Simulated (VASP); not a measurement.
# GaPPt5 (P4/mmm) in VASP: single point with PBEsol

Aim: the single point of GaPPt5 with PBEsol.

Everything below comes from runs of VASP 6.6.1. Logs are shortened: lines on timing, memory, paths and dates and some standing lists are left out, and cuts for length are marked.

## 1. The cell of the first run

Symmetry: P4/mmm, No. 123, tetragonal system. Conventional cell: a = 3.898 Å, b = 3.898 Å, c = 6.849 Å, α = 90.00°, β = 90.00°, γ = 90.00°. Within 3.6 Å of Ga (site symmetry 4/mmm) lie 12 Pt at 2.76 to 2.78 Å. Within 3.2 Å of P (site symmetry 4/mmm) lie 8 Pt at 2.42 Å. Pt (site symmetry 2mm) has 2 P at 2.42 Å and 7 Pt at 2.76 to 2.87 Å and 2 Ga at 2.78 Å within 3.2 Å. Within 3.6 Å of Pt (site symmetry 4/mmm) lie 4 Ga at 2.76 Å and 8 Pt at 2.78 Å and 2 P at 3.42 Å.

## 2. Single point, PBEsol

Input file INCAR:

```
  ALGO = Normal
  EDIFF = 1E-6
  ENCUT = 520
  GGA = PS
  ISIF = 2
  ISMEAR = 0
  LASPH = T
  LCHARG = F
  LREAL = F
  LWAVE = F
  NBANDS = 43
  NELM = 100
  PREC = Accurate
  SIGMA = 0.1
```

Input file KPOINTS:

```
k-points
0
Gamma
  10 10 6
```

Input file POSCAR:

```
GaPPt5
1.0
    3.8983144502      0.0000000000      0.0000000000
    0.0000000000      3.8983144502      0.0000000000
    0.0000000000      0.0000000000      6.8492429729
Ga P Pt
1 1 5
Direct
    0.5000000000      0.5000000000      0.0000000000
    0.0000000000      0.0000000000      0.5000000000
    0.0000000000      0.5000000000      0.2902802605
    0.0000000000      0.5000000000      0.7097197395
    0.5000000000      0.0000000000      0.2902802605
    0.5000000000      0.0000000000      0.7097197395
    0.0000000000      0.0000000000      0.0000000000
```

Potentials or basis: VASP PAW PBE potentials, release 64 (Ga_d, P, Pt).

Command:

```bash
$ cat potpaw_PBE.64/Ga_d/POTCAR potpaw_PBE.64/P/POTCAR potpaw_PBE.64/Pt/POTCAR > POTCAR
$ mpirun -np 1 vasp_std > vasp.out
```

OUTCAR:

```text
EDIFF = 1E-6
   ENCUT = 520
   GGA = PS
   ISIF = 2
   ISMEAR = 0
   LASPH = T
   LREAL = F
   NELM = 100
   PREC = Accurate

 ion  position               nearest neighbor table
   1  0.500  0.500  0.000-   7 2.76   7 2.76   7 2.76   7 2.76   3 2.78   5 2.78   6 2.78   4 2.78
                             3 2.78   4 2.78   5 2.78   6 2.78
   2  0.000  0.000  0.500-   3 2.42   4 2.42   5 2.42   6 2.42   3 2.42   4 2.42   5 2.42   6 2.42

   3  0.000  0.500  0.290-   2 2.42   2 2.42   5 2.76   5 2.76   5 2.76   5 2.76   7 2.78   1 2.78
                             1 2.78   7 2.78   4 2.87
   4  0.000  0.500  0.710-   2 2.42   2 2.42   6 2.76   6 2.76   6 2.76   6 2.76   7 2.78   1 2.78
                             1 2.78   7 2.78   3 2.87
   5  0.500  0.000  0.290-   2 2.42   2 2.42   3 2.76   3 2.76   3 2.76   3 2.76   7 2.78   1 2.78
                             7 2.78   1 2.78   6 2.87
   6  0.500  0.000  0.710-   2 2.42   2 2.42   4 2.76   4 2.76   4 2.76   4 2.76   7 2.78   1 2.78
                             7 2.78   1 2.78   5 2.87
   7  0.000  0.000  0.000-   1 2.76   1 2.76   1 2.76   1 2.76   6 2.78   3 2.78   3 2.78   4 2.78
                             4 2.78   5 2.78   6 2.78   5 2.78

  LATTYP: Found a simple tetragonal cell.
 ALAT       =     3.8983144502
 C/A-ratio  =     1.7569754981

  Lattice vectors:

 A1 = (   3.8983144502,   0.0000000000,   0.0000000000)
 A2 = (   0.0000000000,   3.8983144502,   0.0000000000)
 A3 = (   0.0000000000,   0.0000000000,   6.8492429729)

Analysis of symmetry for initial positions (statically):
=====================================================================
 Subroutine PRICEL returns:
 Original cell was already a primitive cell.

 Routine SETGRP: Setting up the symmetry group for a
 simple tetragonal supercell.

 Subroutine GETGRP returns: Found 16 space group operations
 (whereof 16 operations were pure point group operations)
 out of a pool of 16 trial point group operations.

The static configuration has the point symmetry D_4h.

Analysis of symmetry for dynamics (positions and initial velocities):
=====================================================================
 Subroutine PRICEL returns:
 Original cell was already a primitive cell.

 Routine SETGRP: Setting up the symmetry group for a
 simple tetragonal supercell.

 Subroutine GETGRP returns: Found 16 space group operations
 (whereof 16 operations were pure point group operations)
 out of a pool of 16 trial point group operations.

The dynamic configuration has the point symmetry D_4h.

 Subroutine INISYM returns: Found 16 space group operations
 (whereof 16 operations are pure point group operations),
 and found     1 'primitive' translations

----------------------------------------------------------------------------------------

                                     Primitive cell

  volume of cell :     104.0870

  direct lattice vectors                    reciprocal lattice vectors
     3.898314450  0.000000000  0.000000000     0.256521123  0.000000000  0.000000000
     0.000000000  3.898314450  0.000000000     0.000000000  0.256521123  0.000000000
     0.000000000  0.000000000  6.849242973     0.000000000  0.000000000  0.146001537

  length of vectors
     3.898314450  3.898314450  6.849242973     0.256521123  0.256521123  0.146001537

  position of ions in fractional coordinates (direct lattice)
     0.500000000  0.500000000  0.000000000
     0.000000000  0.000000000  0.500000000
     0.000000000  0.500000000  0.290280260
     0.000000000  0.500000000  0.709719740
     0.500000000  0.000000000  0.290280260
     0.500000000  0.000000000  0.709719740
     0.000000000  0.000000000  0.000000000

  ion indices of the primitive-cell ions
   primitive index   ion index
                 1           1
                 2           2
                 3           3
                 4           4
                 5           5
                 6           6
                 7           7

----------------------------------------------------------------------------------------

 KPOINTS: k-points

Automatic generation of k-mesh.
 Grid dimensions read from file:
 generate k-points for:   10   10    6

 Generating k-lattice:

  Cartesian coordinates                     Fractional coordinates (reciprocal lattice)
     0.025652112  0.000000000  0.000000000     0.100000000  0.000000000  0.000000000
     0.000000000  0.025652112  0.000000000     0.000000000  0.100000000  0.000000000
     0.000000000  0.000000000  0.024333589     0.000000000  0.000000000  0.166666667

  Length of vectors
     0.025652112  0.025652112  0.024333589

  Shift w.r.t. Gamma in fractional coordinates (k-lattice)
     0.000000000  0.000000000  0.000000000

 Subroutine IBZKPT returns following result:
 ===========================================

 Found     84 irreducible k-points:

 Following reciprocal coordinates:
            Coordinates               Weight
  0.000000  0.000000  0.000000      1.000000
  0.100000  0.000000  0.000000      4.000000
  0.200000  0.000000  0.000000      4.000000
  0.300000  0.000000  0.000000      4.000000
  0.400000  0.000000  0.000000      4.000000
  0.500000  0.000000  0.000000      2.000000
[... 16 lines left out ...]
  0.100000  0.000000  0.166667      8.000000
  0.200000  0.000000  0.166667      8.000000
 [... further k-points ...]
   k-points           NKPTS =     84   k-points in BZ     NKDIM =     84   number of bands    NBANDS=     43
   number of dos      NEDOS =    301   number of ions     NIONS =      7
   total plane-waves  NPLWV =  48600
   dimension x,y,z NGX =    30 NGY =   30 NGZ =   54
   dimension x,y,z NGXF=    60 NGYF=   60 NGZF=  108
   ions per type =               1   1   5
   NGX,Y,Z   is equivalent  to a cutoff of  12.79, 12.79, 13.11 a.u.
   NGXF,Y,Z  is equivalent  to a cutoff of  25.59, 25.59, 26.21 a.u.
 SYSTEM =  unknown system
   PREC   = accura    normal or accurate (medium, high low for compatibility)
   ISTART =      0    job   : 0-new  1-cont  2-samecut
   ICHARG =      2    charge: 1-file 2-atom 10-const
   ISPIN  =      1    spin polarized calculation?
   LNONCOLLINEAR =      F non collinear calculations
   LSORBIT =      F    spin-orbit coupling
   LASPH  =      T    aspherical Exc in radial PAW
   ENCUT  =  520.0 eV  38.22 Ry    6.18 a.u.   7.25  7.25 12.74*2*pi/ulx,y,z
   NELM   =    100;   NELMIN=  2; NELMDL= -5     # of ELM steps
   EDIFF  = 0.1E-05   stopping-criterion for ELM
   LREAL  =      F    real-space projection
   EDIFFG = 0.1E-04   stopping-criterion for IOM
   NSW    =      0    number of steps for IOM
   IBRION =     -1    ionic relax: 0-MD 1-quasi-New 2-CG
   NFREE  =      0    steps in history (QN), initial steepest desc. (CG)
   ISIF   =      2    stress and relaxation
   ISYM   =      2    0-nonsym 1-usesym 2-fastsym
   POTIM  = 0.5000    time-step for ionic-motion
   TEBEG  =    0.0;   TEEND  =   0.0 temperature during run
   PSTRESS=    0.0 pullay stress
   NELECT =      68.0000    total number of electrons
   NUPDOWN=      -1.0000    fix difference up-down
   EMIN   =  10.00;   EMAX   =-10.00  energy-range for DOS
   EFERMI =   0.00;   METHOD = LEGACY
   ISMEAR =     0;   SIGMA  =   0.10  broadening in eV -4-tet -1-fermi 0-gaus
   EFERMI_NEDOS =   21; number of points for ismear=-14 and -15
   IALGO  =     38    algorithm
   IMIX   =      4    mixing-type and parameters
     AMIX     =   0.40;   BMIX     =  1.00
     AMIX_MAG =   1.60;   BMIX_MAG =  1.00
  volume/ion in A,a.u.               =      14.87       100.34
  Fermi-wavevector in a.u.,A,eV,Ry     =   1.420515  2.684383 27.454675  2.017862
  Thomas-Fermi vector in A             =   2.541422
   LORBIT       =      0    0 simple, 1 ext, 2 COOP (PROOUT), +10 PAW based schemes
   GGA     = PS    functional components
   LHFCALC =     F    Hartree Fock is set to
   AEXX    =    0.0000 exact exchange contribution
   IVDW    =     0    specifies the selected vdW correction
   LEPSILON=     F    determine dielectric tensor
   LRPA    =     F    only Hartree local field effects (RPA)
 non-spin polarized calculation
 Gauss-broadening in eV      SIGMA  =   0.10
  energy-cutoff  :      520.00
  volume of cell :      104.09
 maximum number of plane-waves:      2840
 NGX is ok and might be reduce to    30
   NGX = 15   NGY = 15   NGZ = 25

 number of electron      67.9999991 magnetization

 Free energy of the ion-electron system (eV)
  ---------------------------------------------------
  ext. energy  EPLUGINS =         0.00000000
  ---------------------------------------------------
  free energy    TOTEN  =       -47.33151179 eV

  energy without entropy =      -47.32695825  energy(sigma->0) =      -47.32923502

 E-fermi :  10.8189     XC(G=0): -13.1111

 val. band max:       10.7737155744   @ k =   0.2000   0.1000   0.5000
 cond. band min:      10.8215353458   @ k =   0.5000   0.1000   0.0000
 fundamental gap:      0.0478197714
 Fermi energy:        10.8189455864

 k-point     1 :       0.0000    0.0000    0.0000
  band No.  band energies     occupation
      1      -4.3824      2.00000
      2      -4.3762      2.00000
      3      -4.3653      2.00000
      4      -4.3591      2.00000
      5      -4.3591      2.00000
      6      -3.2729      2.00000
[... 35 lines left out ...]
     42      16.0794      0.00000
     43      16.0794      0.00000

 k-point     2 :       0.1000    0.0000    0.0000
  band No.  band energies     occupation
      1      -4.3787      2.00000
      2      -4.3739      2.00000
      3      -4.3624      2.00000
      4      -4.3598      2.00000
      5      -4.3588      2.00000
      6      -3.2041      2.00000
[... 35 lines left out ...]
     42      16.0330      0.00000
     43      16.4595      0.00000

 k-point     3 :       0.2000    0.0000    0.0000
  band No.  band energies     occupation
      1      -4.3704      2.00000
      2      -4.3681      2.00000
      3      -4.3615      2.00000
      4      -4.3579      2.00000
      5      -4.3535      2.00000
      6      -3.0164      2.00000
[... 919 lines left out ...]
      6      -3.1716      2.00000
[... 35 lines left out ...]
     42      15.9581      0.00000
     43      16.7301      0.00000

 k-point    24 :       0.2000    0.0000    0.1667
  band No.  band energies     occupation
      1      -4.3702      2.00000
      2      -4.3681      2.00000
      3      -4.3618      2.00000
      4      -4.3580      2.00000
      5      -4.3534      2.00000
      6      -2.9901      2.00000
[... 35 lines left out ...]
     42      16.7884      0.00000
     43      17.4576      0.00000

 [... further k-points ...]
[... 5 lines left out ...]
  --------------------------------------------------------------------------------------
  -------------------------------------------------------------------------------------
  Total       -0.0064997     -0.0064997     -0.0144030      0.0000000     -0.0000000      0.0000000
  in kB       -0.1000484     -0.1000484     -0.2217011      0.0000000     -0.0000000      0.0000000
  external PRESSURE =      -0.1405993 kB  Pullay stress =       0.0000000 kB

 VOLUME and BASIS-vectors are now :
 -----------------------------------------------------------------------------
  energy-cutoff  :      520.00
  volume of cell :      104.09
      direct lattice vectors                 reciprocal lattice vectors
     3.898314450  0.000000000  0.000000000     0.256521123  0.000000000  0.000000000
     0.000000000  3.898314450  0.000000000     0.000000000  0.256521123  0.000000000
     0.000000000  0.000000000  6.849242973     0.000000000  0.000000000  0.146001537

 POSITION                                       TOTAL-FORCE (eV/Angst)
 -----------------------------------------------------------------------------------
      1.94916      1.94916      0.00000         0.000000      0.000000     -0.000000
      0.00000      0.00000      3.42462         0.000000      0.000000     -0.000000
      0.00000      1.94916      1.98820        -0.000000     -0.000000     -0.017524
      0.00000      1.94916      4.86104        -0.000000     -0.000000      0.017524
      1.94916      0.00000      1.98820         0.000000      0.000000     -0.017524
      1.94916      0.00000      4.86104         0.000000      0.000000      0.017524
      0.00000      0.00000      0.00000         0.000000      0.000000     -0.000000
 -----------------------------------------------------------------------------------
    total drift:                                0.000000      0.000000     -0.000000

  FREE ENERGIE OF THE ION-ELECTRON SYSTEM (eV)
  ---------------------------------------------------
  free  energy   TOTEN  =       -47.3315117926 eV

  energy  without entropy=      -47.3269582487  energy(sigma->0) =      -47.32923502
```

Run time: 7.1 min. Hardware: 1 thread of Intel Xeon 8259CL, shared host; peak memory 0.44 GiB.

What came out:

| Property | Result |
| --- | --- |
| Free energy | -47.3315 eV |
| Pressure | 0.0 GPa |
| Largest force | 0.018 eV/Å |
| Band gap on the k mesh | zero (bands 34 and 35 overlap by 1.10 eV) |

Forces on the atoms (eV/Å):
```
Ga   0.000  0.000  0.000
P    0.000  0.000  0.000
Pt   0.000  0.000 -0.018
Pt   0.000  0.000  0.018
Pt   0.000  0.000 -0.018
Pt   0.000  0.000  0.018
Pt   0.000  0.000  0.000
```

Levels at points of the mesh, in eV from the Fermi level:
| k point | band 31 | band 32 | band 33 | band 34 | band 35 | band 36 | band 37 | band 38 |
| --- | --- | --- | --- | --- | --- | --- | --- | --- |
| (0.00, 0.00, 0.00) | -1.26 | -1.06 | -1.06 | 0.11 | 0.15 | 1.66 | 1.66 | 4.21 |
| (0.50, 0.00, 0.00) | -2.23 | -1.46 | -1.28 | -0.88 | 0.05 | 0.54 | 2.06 | 3.19 |
| (0.50, 0.50, 0.00) | -1.64 | -1.51 | -1.05 | -0.45 | -0.45 | 0.04 | 0.92 | 0.92 |
| (0.00, 0.00, 0.50) | -0.28 | 0.11 | 0.15 | 0.40 | 1.60 | 1.60 | 2.10 | 2.10 |
| (0.50, 0.00, 0.50) | -2.21 | -1.86 | -1.72 | -0.81 | 1.22 | 2.08 | 2.53 | 3.21 |
| (0.50, 0.50, 0.50) | -2.11 | -1.54 | -0.94 | -0.42 | 0.64 | 0.64 | 0.79 | 0.79 |

Caveat: the PAW data sets were made with another functional, which shifts forces and pressure a little; spin-orbit coupling is left out, which moves the levels of the heavy elements.
